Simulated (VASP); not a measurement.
# Gap, carriers and strain in TlBr (Pm-3m), part 6 of 7

Aim: the gap of TlBr, the masses at its band edges and their response to strain. The start is a cell from a database of measured crystal structures.

VASP 6.6.1, plane waves and PAW; the level of theory is named at each step.

So far, least gap on mesh and path (eV): step 3 (bands on a dense mesh, PBE) 1.86; step 5 (bands with spin-orbit coupling, PBE, spin-orbit coupling) 1.35; step 8 (bands on the mesh of the strain series, PBE) 1.86; step 10 (bands of the strained cell, strain hydrostatic -0.5 %, PBE) 1.82; step 14 (bands of the strained cell, strain along x -0.5 %, PBE) 1.82.

## (16) Bands of the strained cell, strain along x 0.5 %

Level of this step: PBE; plane waves and PAW (Tl_d, Br) (VASP).

File INCAR:

```
SYSTEM = TlBr
PREC = Accurate
ENCUT = 400
EDIFF = 1E-06
NELM = 100
ISMEAR = 0
SIGMA = 0.02
LREAL = .FALSE.
ALGO = Normal
GGA = PE
NBANDS = 22
LORBIT = 11
LWAVE = .FALSE.
LCHARG = .FALSE.
KPAR = 4
ISIF = 2
```

File POSCAR:

```
TlBr
1.0
    3.9999000000      0.0000000000      0.0000000000
    0.0000000000      3.9800000000      0.0000000000
    0.0000000000      0.0000000000      3.9800000000
Tl Br
1 1
Direct
    0.0000000000      0.0000000000      0.0000000000
    0.5000000000      0.5000000000      0.5000000000
```

File KPOINTS:

```
Automatic mesh
0
Gamma
8 8 8
0 0 0
```

File KPOINTS_OPT:

```
Line mode
16
Line-mode
Reciprocal
  0.00000000   0.00000000   0.00000000 GAMMA
  0.00000000   0.00000000   0.50000000 X

  0.00000000   0.00000000   0.50000000 X
  0.00000000   0.50000000   0.50000000 M

  0.00000000   0.50000000   0.50000000 M
  0.00000000   0.00000000   0.00000000 GAMMA

  0.00000000   0.00000000   0.00000000 GAMMA
  0.50000000   0.00000000   0.00000000 Z

  0.50000000   0.00000000   0.00000000 Z
  0.50000000   0.00000000   0.50000000 R

  0.50000000   0.00000000   0.50000000 R
  0.50000000   0.50000000   0.50000000 A

  0.50000000   0.50000000   0.50000000 A
  0.50000000   0.00000000   0.00000000 Z

  0.00000000   0.00000000   0.50000000 X
  0.50000000   0.00000000   0.50000000 R

  0.00000000   0.50000000   0.50000000 M
  0.50000000   0.50000000   0.50000000 A
```

PAW data sets: Tl_d and Br (PBE family, release 64).

On the command line:

```sh
mpirun -np 4 vasp_std
```

The program printed:

```text
[... set-up lines as in an earlier step ...]
 entering main loop
       N       E                     dE             d eps       ncg     rms          rms(c)
DAV:   1     0.874092980858E+02    0.87409E+02   -0.81261E+03  3444   0.635E+02
DAV:   2    -0.254002969969E+01   -0.89949E+02   -0.86495E+02  4038   0.174E+02
DAV:   3    -0.578461983455E+01   -0.32446E+01   -0.32313E+01  4094   0.281E+01
DAV:   4    -0.580430761485E+01   -0.19688E-01   -0.19686E-01  3644   0.266E+00
[...]
DAV:  10    -0.553477572411E+01   -0.11815E-03   -0.25114E-04  3774   0.613E-02    0.197E-02
DAV:  11    -0.553477963885E+01   -0.39147E-05   -0.14594E-05  4000   0.208E-02    0.633E-03
DAV:  12    -0.553477998270E+01   -0.34386E-06   -0.15354E-06  3636   0.483E-03
   1 F= -.55347800E+01 E0= -.55347800E+01  d E =-.555362E-13
 Start KPOINTS_OPT (optional k-point list driver)
k-point batch [1-75\144]
       N       E                     dE             ncg
DAV:   1    -0.181096041664E+03   -0.25293E+05     3412
DAV:   2    -0.701616312493E+04   -0.68351E+04     3944
DAV:   3    -0.726999751887E+04   -0.25383E+03     4060
DAV:   4    -0.727148340379E+04   -0.14859E+01     3686
DAV:   5    -0.727150170680E+04   -0.18303E-01     4250
DAV:   6    -0.727150209219E+04   -0.38538E-03     3768
DAV:   7    -0.727150210190E+04   -0.97094E-05     4048
DAV:   8    -0.727150210227E+04   -0.37186E-06     2678
k-point batch [76-144\144]
       N       E                     dE             ncg
DAV:   1     0.254833297460E+04   -0.40904E+05     3236
DAV:   2    -0.343930588324E+04   -0.59876E+04     3706
DAV:   3    -0.363368152982E+04   -0.19438E+03     3766
DAV:   4    -0.363480094663E+04   -0.11194E+01     3452
DAV:   5    -0.363481558039E+04   -0.14634E-01     3724
DAV:   6    -0.363481589639E+04   -0.31600E-03     3518
DAV:   7    -0.363481590405E+04   -0.76625E-05     3374
DAV:   8    -0.363481590443E+04   -0.37640E-06     2496
```

It took 53 s on 4 MPI ranks of AMD EPYC 7R43, shared host; peak memory 0.89 GiB.

From OUTCAR (step 16):

```text
  Total        0.3720780      0.4208489      0.4208489      0.0000000      0.0000000      0.0000000
  in kB        9.4086917     10.6419563     10.6419563      0.0000000      0.0000000      0.0000000
  external PRESSURE =      10.2308681 kB  Pullay stress =       0.0000000 kB

 POSITION                                       TOTAL-FORCE (eV/Angst)
 -----------------------------------------------------------------------------------
      0.00000      0.00000      0.00000         0.000000      0.000000      0.000000
      1.99995      1.99000      1.99000         0.000000      0.000000      0.000000
 -----------------------------------------------------------------------------------
    total drift:                               -0.000000      0.000000      0.000000

  FREE ENERGIE OF THE ION-ELECTRON SYSTEM (eV)
  ---------------------------------------------------
  free  energy   TOTEN  =        -5.5347799827 eV

  energy  without entropy=       -5.5347799827  energy(sigma->0) =       -5.53477998

[... 2 parts as in an earlier step ...]

[... 1 further part left out ...]
[key lines of the parts left out:]
E-fermi :   2.4264
```

The electronic bands at the labelled points (eV, zero at the valence-band top; v1 is the highest filled band, c1 the lowest empty one):

```csv
point,v4,v3,v2,v1,c1,c2,c3,c4
Γ,-4.65,-1.31,-1.28,-1.28,7.00,7.04,7.17,7.22
0.47 of the way,-5.04,-1.10,-1.07,-0.97,4.29,6.51,6.58,7.34
X,-5.51,-0.81,-0.78,-0.01,1.86,5.72,5.80,8.01
0.47 of the way,-5.04,-1.97,-0.98,-0.77,3.24,5.14,6.26,8.66
M,-3.73,-2.90,-2.90,-0.73,4.84,4.84,7.33,7.67
0.53 of the way,-4.97,-2.07,-0.96,-0.34,3.75,5.50,6.46,8.52
Γ,-4.65,-1.31,-1.28,-1.28,7.00,7.04,7.17,7.22
0.47 of the way,-5.05,-1.07,-1.07,-0.97,4.29,6.56,6.56,7.36
Z,-5.53,-0.79,-0.79,0.00,1.89,5.77,5.77,8.02
0.47 of the way,-5.06,-1.98,-0.98,-0.75,3.28,5.14,6.32,8.67
R,-3.76,-2.91,-2.90,-0.70,4.85,4.89,7.38,7.70
0.47 of the way,-3.40,-2.53,-2.52,-1.31,3.55,3.58,4.36,9.48
A,-2.76,-1.91,-1.91,-1.89,2.15,2.15,2.18,12.73
0.47 of the way,-4.33,-2.09,-1.49,-1.47,3.32,3.64,5.53,9.81
Z,-5.53,-0.79,-0.79,0.00,1.89,5.77,5.77,8.02
jump to X,-5.51,-0.81,-0.78,-0.01,1.86,5.72,5.80,8.01
0.47 of the way,-5.04,-1.98,-1.00,-0.75,3.25,5.15,6.34,8.64
R,-3.76,-2.91,-2.90,-0.70,4.85,4.89,7.38,7.70
jump to M,-3.73,-2.90,-2.90,-0.73,4.84,4.84,7.33,7.67
0.47 of the way,-3.38,-2.52,-2.52,-1.31,3.54,3.54,4.35,9.42
A,-2.76,-1.91,-1.91,-1.89,2.15,2.15,2.18,12.73
```

Of the projections kept (Tl, Br), the largest for each band there; the rest of the weight can lie on other orbitals:

```csv
point,v4,v3,v2,v1,c1,c2,c3,c4
Γ,Tl 0.89,Br 0.96,Br 0.96,Br 0.96,Br 0.55,Br 0.55,Tl 0.78,Tl 0.79
X,Tl 0.78,Br 0.98,Br 0.98,Br 0.63,Tl 0.78,Tl 0.90,Tl 0.90,Br 1.00
M,Tl 0.99,Br 0.89,Br 0.89,Br 1.00,Tl 0.56,Tl 0.56,Tl 1.00,Br 0.65
Γ,Tl 0.89,Br 0.96,Br 0.96,Br 0.96,Br 0.55,Br 0.55,Tl 0.78,Tl 0.79
Z,Tl 0.78,Br 0.98,Br 0.98,Br 0.64,Tl 0.78,Tl 0.90,Tl 0.90,Br 1.00
R,Tl 0.99,Br 0.89,Br 0.89,Br 1.00,Tl 0.55,Tl 0.56,Tl 1.00,Br 0.66
```

The electronic bands as a text plot (rows in eV, shown from -5.5 to 7.2 only):

```
    7.0 |++       ++ ++   +++++       + +                +
    6.4 |  ++    +     +++ +   +    ++            ++    +   +
    5.9 | +  ++++        ++  +  ++++     +          ++++
    5.4 |       ++     ++ +   +    ++            +  +  +
    4.8 |         +++++              ++++          +    ++++ +
    4.3 |  +      +  +   +            +  ++     +        +  +
    3.8 |             +++      +     +    +    + ++     +    ++
    3.2 |   +    +                  +      +    ++            +
    2.7 |       +               +  +       ++ +++  +   +       +
    2.2 |    +++                 ++         +++     + +         +
    1.6 |                                            +
    1.1 |
    0.6 |
    0.0 |     **                 **                 ***
   -0.5 |   **  *  *** ****     *  *****           *   *****
   -1.0 |**********   ***************   **        *******   **
   -1.5 |*      * *   *   ***      ***    **   *** *   *      **
   -2.1 |        *      **            *    ********     **     **
   -2.6 |         ** ***             ******  *           ** *** *
   -3.1 |           *                  ** *** **           *  **
   -3.7 |           *                  ***      *          ***
   -4.2 |          * *                *          *        *
   -4.7 |**       *   *********      *            *     **
   -5.3 |  *******             ******              *****
         Γ    X     M       Γ     Z    R     A      Z|X   R|M   A
```

On this path the gap is indirect, 1.86 eV, with the valence top at Z and the conduction bottom at X. The least direct gap is 1.87 eV.

## (17) Deformation of the gap

This step: gap under strain, PBE; plane waves and PAW (VASP 6.6.1).

The slopes are differences of the gaps above.

No new run; the numbers come from the runs before.

Linear strain along the axis, or along all three, without spin-orbit coupling; gaps are the least on mesh and path; a direction without two finished runs is left out; the two slopes differ by curvature, or where strain splits an edge or moves it to another point. Gap under strain:

```csv
strain,gap at -0.5 % (eV),gap unstrained (eV),gap at +0.5 % (eV),slope under compression (eV per unit strain),slope under tension (eV per unit strain)
hydrostatic,1.821,1.861,1.901,8.18,7.9
along x,1.823,1.861,1.855,7.64,-1.22
```

## (18) Orbitals for bands with HSE06

This step: PBE; plane waves and PAW (Tl_d, Br) (VASP 6.6.1).

The hybrid starts from PBE orbitals, which saves many expensive cycles.

File INCAR:

```
SYSTEM = TlBr
PREC = Accurate
ENCUT = 400
EDIFF = 1E-05
NELM = 100
ISMEAR = 0
SIGMA = 0.02
LREAL = .FALSE.
ALGO = Normal
GGA = PE
NBANDS = 16
LORBIT = 11
LWAVE = .TRUE.
LCHARG = .FALSE.
KPAR = 4
```

Changes to POSCAR since step 16:

```diff
@@ -2,3 +2,3 @@
 1.0
-    3.9999000000      0.0000000000      0.0000000000
+    3.9800000000      0.0000000000      0.0000000000
     0.0000000000      3.9800000000      0.0000000000
```

File KPOINTS:

```
Automatic mesh
0
Gamma
4 4 4
0 0 0
```

On the command line:

```sh
mpirun -np 4 vasp_std
```

The program printed:

```text
[... set-up lines as in an earlier step ...]
 entering main loop
       N       E                     dE             d eps       ncg     rms          rms(c)
DAV:   1     0.812618449355E+02    0.81262E+02   -0.86680E+03   336   0.879E+02
DAV:   2    -0.323509770049E+01   -0.84497E+02   -0.79381E+02   424   0.204E+02
DAV:   3    -0.578051906760E+01   -0.25454E+01   -0.25419E+01   376   0.323E+01
DAV:   4    -0.579216990799E+01   -0.11651E-01   -0.11650E-01   400   0.274E+00
DAV:   5    -0.579229834291E+01   -0.12843E-03   -0.12843E-03   368   0.261E-01    0.276E+00
DAV:   6    -0.554648535918E+01    0.24581E+00   -0.38191E-01   328   0.314E+00    0.161E+00
DAV:   7    -0.551987367604E+01    0.26612E-01   -0.12250E-01   360   0.156E+00    0.862E-01
DAV:   8    -0.552047355145E+01   -0.59988E-03   -0.15067E-02   376   0.826E-01    0.159E-01
DAV:   9    -0.552028850780E+01    0.18504E-03   -0.10708E-03   360   0.180E-01    0.718E-02
DAV:  10    -0.552041320774E+01   -0.12470E-03   -0.22451E-04   320   0.824E-02    0.172E-02
DAV:  11    -0.552041479822E+01   -0.15905E-05   -0.18382E-05   304   0.311E-02
   1 F= -.55204148E+01 E0= -.55204148E+01  d E =-.352740E-26
 writing wavefunctions
```

Run time: 5.2 s. Hardware: 4 MPI ranks; peak memory 0.48 GiB; 18 s of CPU time.

OUTCAR, selected parts (step 18):

```text
   k-points           NKPTS =     10   k-points in BZ     NKDIM =     10   number of bands    NBANDS=     16

   NELECT =      20.0000    total number of electrons

 E-fermi :   2.5359

 k-point     1 :       0.0000    0.0000    0.0000
  band No.  band energies     occupation
    ...
      6      -7.5500      2.00000
      7      -2.2682      2.00000
      8       1.0910      2.00000
      9       1.0910      2.00000
     10       1.0910      2.00000
     11       9.4020      0.00000
     12       9.4020      0.00000
     13       9.6119      0.00000
     14       9.6119      0.00000
     15       9.6119      0.00000
    ...

  Total        0.5096612      0.5096612      0.5096612      0.0000000      0.0000000     -0.0000000
  in kB       12.9521830     12.9521830     12.9521830      0.0000000      0.0000000     -0.0000000
  external PRESSURE =      12.9521830 kB  Pullay stress =       0.0000000 kB

  FREE ENERGIE OF THE ION-ELECTRON SYSTEM (eV)
  ---------------------------------------------------
  free  energy   TOTEN  =        -5.5204147982 eV

  energy  without entropy=       -5.5204147982  energy(sigma->0) =       -5.52041480

[... 7 parts as in an earlier step ...]

[... 10 further parts left out ...]
```

A gap read on the k-mesh alone can miss the band edges.

This step gave:

```
SCF cycles                     : 11
bands                          : 16
irreducible k-points           : 10
symmetry operations            : 48
free energy (TOTEN)            : -5.520 eV
Fermi energy                   : 2.536 eV
pressure                       : 1.295 GPa
conduction bottom at k         : 0.5, 0, 0
least direct gap at k          : 0.5, 0, 0
least direct gap on the k-mesh : 1.855 eV
```

At this level the gap is 1.85 eV on the k-mesh of the self-consistent run, which can miss the band edges.

(Continued in part 7 of 7.)

[Lines on the potential files, build, host, timing and source positions are cut from VASP's logs without a mark.]

[Logs are printed without paths, hosts, clocks, repeated set-up lines and the standing remarks that a program may print on its own settings, such as how far it seeks lower states.]

[Hosts, paths, dates, database ids (printed as entryN), source tags and the programs' standing remarks are cut or masked in the printed files.]

[In band tables of VASP the shares of atoms and orbitals are scaled to a sum of 1 inside the atoms' spheres.]

[Gaps and slopes under strain along one axis are those of the sampled path and mesh points; where strain splits equal valleys, another of them can be the edge.]
